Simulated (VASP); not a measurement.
# YTlO2 (R-3m) in VASP: single point with LDA

Aim: the single point of YTlO2 with LDA.

Everything below comes from runs of VASP 6.6.1. Logs are shortened: lines on timing, memory, paths and dates and some standing lists are left out, and cuts for length are marked.

## Step 1: The cell of the first run

It takes space group R-3m (No. 166, trigonal). The conventional cell has a = 3.512 Å, b = 3.512 Å, c = 19.502 Å, α = 90.00°, β = 90.00°, γ = 120.00°. Y (site symmetry -3m) has 6 O at 2.32 Å within 3.1 Å. Within 3.9 Å of Tl (site symmetry -3m) lie 6 O at 2.94 Å and 6 Tl at 3.51 Å and 6 Y at 3.83 Å. O (site symmetry 3m) has 3 Y at 2.32 Å and 3 Tl at 2.94 Å and 3 O at 3.03 Å within 3.1 Å.

## Step 2: Single point, LDA

The input, INCAR:

```
SYSTEM = YTlO2
ALGO     = Normal         ! electronic algorithm
EDIFF    = 1E-6           ! SCF threshold, eV
ENCUT    = 520            ! plane-wave cutoff, eV
GGA      = CA             ! functional
ISIF     = 2              ! what is computed and relaxed
ISMEAR   = 0              ! smearing method
LASPH    = .True.         ! aspherical terms in the spheres
LCHARG   = .False.        ! write CHGCAR
LREAL    = .False.        ! projectors in reciprocal space
LWAVE    = .False.        ! write WAVECAR
NBANDS   = 26             ! bands
NELM     = 100            ! most SCF steps
PREC     = Accurate       ! precision mode
SIGMA    = 0.01           ! smearing width, eV
```

The input, KPOINTS:

```
Automatic mesh
0
Gamma
  4 4 4
  0.5 0.5 0.5
```

The input, POSCAR:

```
YTlO2
1.0
    1.7562310000      1.0139600000      6.5005650000
   -1.7562310000      1.0139600000      6.5005650000
    0.0000000000     -2.0279210000      6.5005650000
Y Tl O
1 1 2
Direct
    0.5000000000      0.5000000000      0.5000000000
    0.0000000000      0.0000000000      0.0000000000
    0.7756830000      0.7756830000      0.7756830000
    0.2243170000      0.2243170000      0.2243170000
```

Potentials or basis: VASP PAW LDA potentials, release 64 (Y_sv, Tl_d, O).

The run is started by

```bash
$ cat potpaw_LDA.64/Y_sv/POTCAR potpaw_LDA.64/Tl_d/POTCAR potpaw_LDA.64/O/POTCAR > POTCAR
$ mpirun -np 1 vasp_std > vasp.out
```

OUTCAR:

```text
SYSTEM = YTlO2
   EDIFF = 1E-6
   ENCUT = 520
   GGA = CA
   ISIF = 2
   ISMEAR = 0
   LASPH = .True.
   LREAL = .False.
   NELM = 100
   PREC = Accurate

 ion  position               nearest neighbor table
   1  0.500  0.500  0.500-   4 2.32   3 2.32   4 2.32   4 2.32   3 2.32   3 2.32   2 3.83   2 3.83
                             2 3.83   2 3.83   2 3.83   2 3.83
   2  0.000  0.000  0.000-   3 2.94   3 2.94   4 2.94   4 2.94   3 2.94   4 2.94   1 3.83   1 3.83
                             1 3.83   1 3.83   1 3.83   1 3.83
   3  0.776  0.776  0.776-   1 2.32   1 2.32   1 2.32   2 2.94   2 2.94   2 2.94
   4  0.224  0.224  0.224-   1 2.32   1 2.32   1 2.32   2 2.94   2 2.94   2 2.94

  LATTYP: Found a trigonal (rhomboedric) cell.
 ALAT       =     6.8095379818
 COS(alpha) =     0.8669674303

  Lattice vectors:

 A1 = (   1.7562310000,   1.0139600000,   6.5005650000)
 A2 = (  -1.7562310000,   1.0139600000,   6.5005650000)
 A3 = (   0.0000000000,  -2.0279210000,   6.5005650000)

Analysis of symmetry for initial positions (statically):
=====================================================================
 Subroutine PRICEL returns:
 Original cell was already a primitive cell.

 Routine SETGRP: Setting up the symmetry group for a
 trigonal (rhombohedral) supercell.

 Subroutine GETGRP returns: Found 12 space group operations
 (whereof 12 operations were pure point group operations)
 out of a pool of 12 trial point group operations.

The static configuration has the point symmetry D_3d.

Analysis of symmetry for dynamics (positions and initial velocities):
=====================================================================
 Subroutine PRICEL returns:
 Original cell was already a primitive cell.

 Routine SETGRP: Setting up the symmetry group for a
 trigonal (rhombohedral) supercell.

 Subroutine GETGRP returns: Found 12 space group operations
 (whereof 12 operations were pure point group operations)
 out of a pool of 12 trial point group operations.

The dynamic configuration has the point symmetry D_3d.

 Subroutine INISYM returns: Found 12 space group operations
 (whereof 12 operations are pure point group operations),
 and found     1 'primitive' translations

----------------------------------------------------------------------------------------

                                     Primitive cell

  volume of cell :      69.4552

[... 76 lines left out ...]
   NELM   =    100;   NELMIN=  2; NELMDL= -5     # of ELM steps
   EDIFF  = 0.1E-05   stopping-criterion for ELM
   LREAL  =      F    real-space projection
   EDIFFG = 0.1E-04   stopping-criterion for IOM
   NSW    =      0    number of steps for IOM
   IBRION =     -1    ionic relax: 0-MD 1-quasi-New 2-CG
   NFREE  =      0    steps in history (QN), initial steepest desc. (CG)
   ISIF   =      2    stress and relaxation
   ISYM   =      2    0-nonsym 1-usesym 2-fastsym
   POTIM  = 0.5000    time-step for ionic-motion
   TEBEG  =    0.0;   TEEND  =   0.0 temperature during run
   PSTRESS=    0.0 pullay stress
   NELECT =      36.0000    total number of electrons
   NUPDOWN=      -1.0000    fix difference up-down
   EMIN   =  10.00;   EMAX   =-10.00  energy-range for DOS
   EFERMI =   0.00;   METHOD = LEGACY
   ISMEAR =     0;   SIGMA  =   0.01  broadening in eV -4-tet -1-fermi 0-gaus
   EFERMI_NEDOS =   21; number of points for ismear=-14 and -15
   IALGO  =     38    algorithm
   IMIX   =      4    mixing-type and parameters
     AMIX     =   0.40;   BMIX     =  1.00
     AMIX_MAG =   1.60;   BMIX_MAG =  1.00
  volume/ion in A,a.u.               =      17.36       117.18
  Fermi-wavevector in a.u.,A,eV,Ry     =   1.315045  2.485075 23.529152  1.729344
  Thomas-Fermi vector in A             =   2.445255
   LORBIT       =      0    0 simple, 1 ext, 2 COOP (PROOUT), +10 PAW based schemes
   GGA     = CA    functional components
   LHFCALC =     F    Hartree Fock is set to
   AEXX    =    0.0000 exact exchange contribution
   IVDW    =     0    specifies the selected vdW correction
   LEPSILON=     F    determine dielectric tensor
   LRPA    =     F    only Hartree local field effects (RPA)
 non-spin polarized calculation
 Gauss-broadening in eV      SIGMA  =   0.01
  energy-cutoff  :      520.00
  volume of cell :       69.46
 maximum number of plane-waves:      1893
 NGX is ok and might be reduce to    54
   NGX = 25   NGY = 25   NGZ = 25

 number of electron      36.0000002 magnetization

 Free energy of the ion-electron system (eV)
  ---------------------------------------------------
  ext. energy  EPLUGINS =         0.00000000
  ---------------------------------------------------
  free energy    TOTEN  =       -30.91004466 eV

  energy without entropy =      -30.91004466  energy(sigma->0) =      -30.91004466

 E-fermi :   3.1031     XC(G=0): -10.8095

 val. band max:        3.0379575686   @ k =  -0.3750   0.1250   0.1250
 cond. band min:       4.7158293286   @ k =  -0.3750  -0.3750   0.1250
 fundamental gap:      1.6778717600
 Fermi energy:         3.1030515469

 k-point     1 :       0.1250    0.1250    0.1250
  band No.  band energies     occupation
      1     -36.8119      2.00000
      2     -17.4348      2.00000
      3     -16.6811      2.00000
      4     -16.6811      2.00000
      5     -12.8270      2.00000
      6     -11.6711      2.00000
[... 279 lines left out ...]
     25      11.7571      0.00000
     26      12.7188      0.00000

------------------------ aborting loop because EDIFF is reached ----------------------------------------

  FORCE on cell =-STRESS in cart. coord.  units (eV):
  Direction    XX          YY          ZZ          XY          YZ          ZX
  --------------------------------------------------------------------------------------
  -------------------------------------------------------------------------------------
  Total       -3.6450055     -3.6450047     -3.2962456      0.0000000      0.0000002     -0.0000000
  in kB      -84.0821497    -84.0821319    -76.0370382      0.0000000      0.0000039     -0.0000000
  external PRESSURE =     -81.4004399 kB  Pullay stress =       0.0000000 kB

 VOLUME and BASIS-vectors are now :
 -----------------------------------------------------------------------------
  energy-cutoff  :      520.00
  volume of cell :       69.46
      direct lattice vectors                 reciprocal lattice vectors
     1.756231000  1.013960000  6.500565000     0.284700589  0.164371979  0.051277603
    -1.756231000  1.013960000  6.500565000    -0.284700589  0.164371979  0.051277603
     0.000000000 -2.027921000  6.500565000     0.000000000 -0.328743958  0.051277577

 POSITION                                       TOTAL-FORCE (eV/Angst)
 -----------------------------------------------------------------------------------
      0.00000     -0.00000      9.75085         0.000000     -0.000000      0.000000
      0.00000      0.00000      0.00000         0.000000      0.000000     -0.000000
      0.00000     -0.00000     15.12713         0.000000     -0.000000      0.364021
      0.00000     -0.00000      4.37456         0.000000      0.000000     -0.364021
 -----------------------------------------------------------------------------------
    total drift:                               -0.000000     -0.000000      0.000000

  FREE ENERGIE OF THE ION-ELECTRON SYSTEM (eV)
  ---------------------------------------------------
  free  energy   TOTEN  =       -30.9100446556 eV

  energy  without entropy=      -30.9100446556  energy(sigma->0) =      -30.91004466
```

Run time: 48 s. Hardware: 1 thread of Intel Xeon Platinum 8488C (Sapphire Rapids), shared host; peak memory 0.32 GiB.

What came out:

- Free energy: -30.9100 eV
- Pressure: -8.1 GPa
- Largest force: 0.364 eV/Å
- Band gap on the k mesh: 1.68 eV (least direct gap 1.77 eV)

Forces in eV/Å, atoms in the order of the input:
```
Y    0.000  0.000  0.000
Tl   0.000  0.000  0.000
O    0.000  0.000  0.364
O    0.000  0.000 -0.364
```

Stress tensor (GPa, compression positive):
```
-8.41  0.00  0.00
 0.00 -8.41  0.00
 0.00  0.00 -7.60
```

Levels at points of the mesh, in eV from the valence-band top:
| k point | band 15 | band 16 | band 17 | band 18 | band 19 | band 20 | band 21 | band 22 |
| --- | --- | --- | --- | --- | --- | --- | --- | --- |
| (0.12, 0.12, 0.12) | -2.21 | -1.08 | -0.61 | -0.61 | 3.96 | 5.58 | 5.58 | 6.07 |

Caveat: the cell stands under tension; spin-orbit coupling is left out, which moves the levels of the heavy elements; a shifted mesh leaves out Γ, where band edges can lie. A k mesh can miss the band edges.
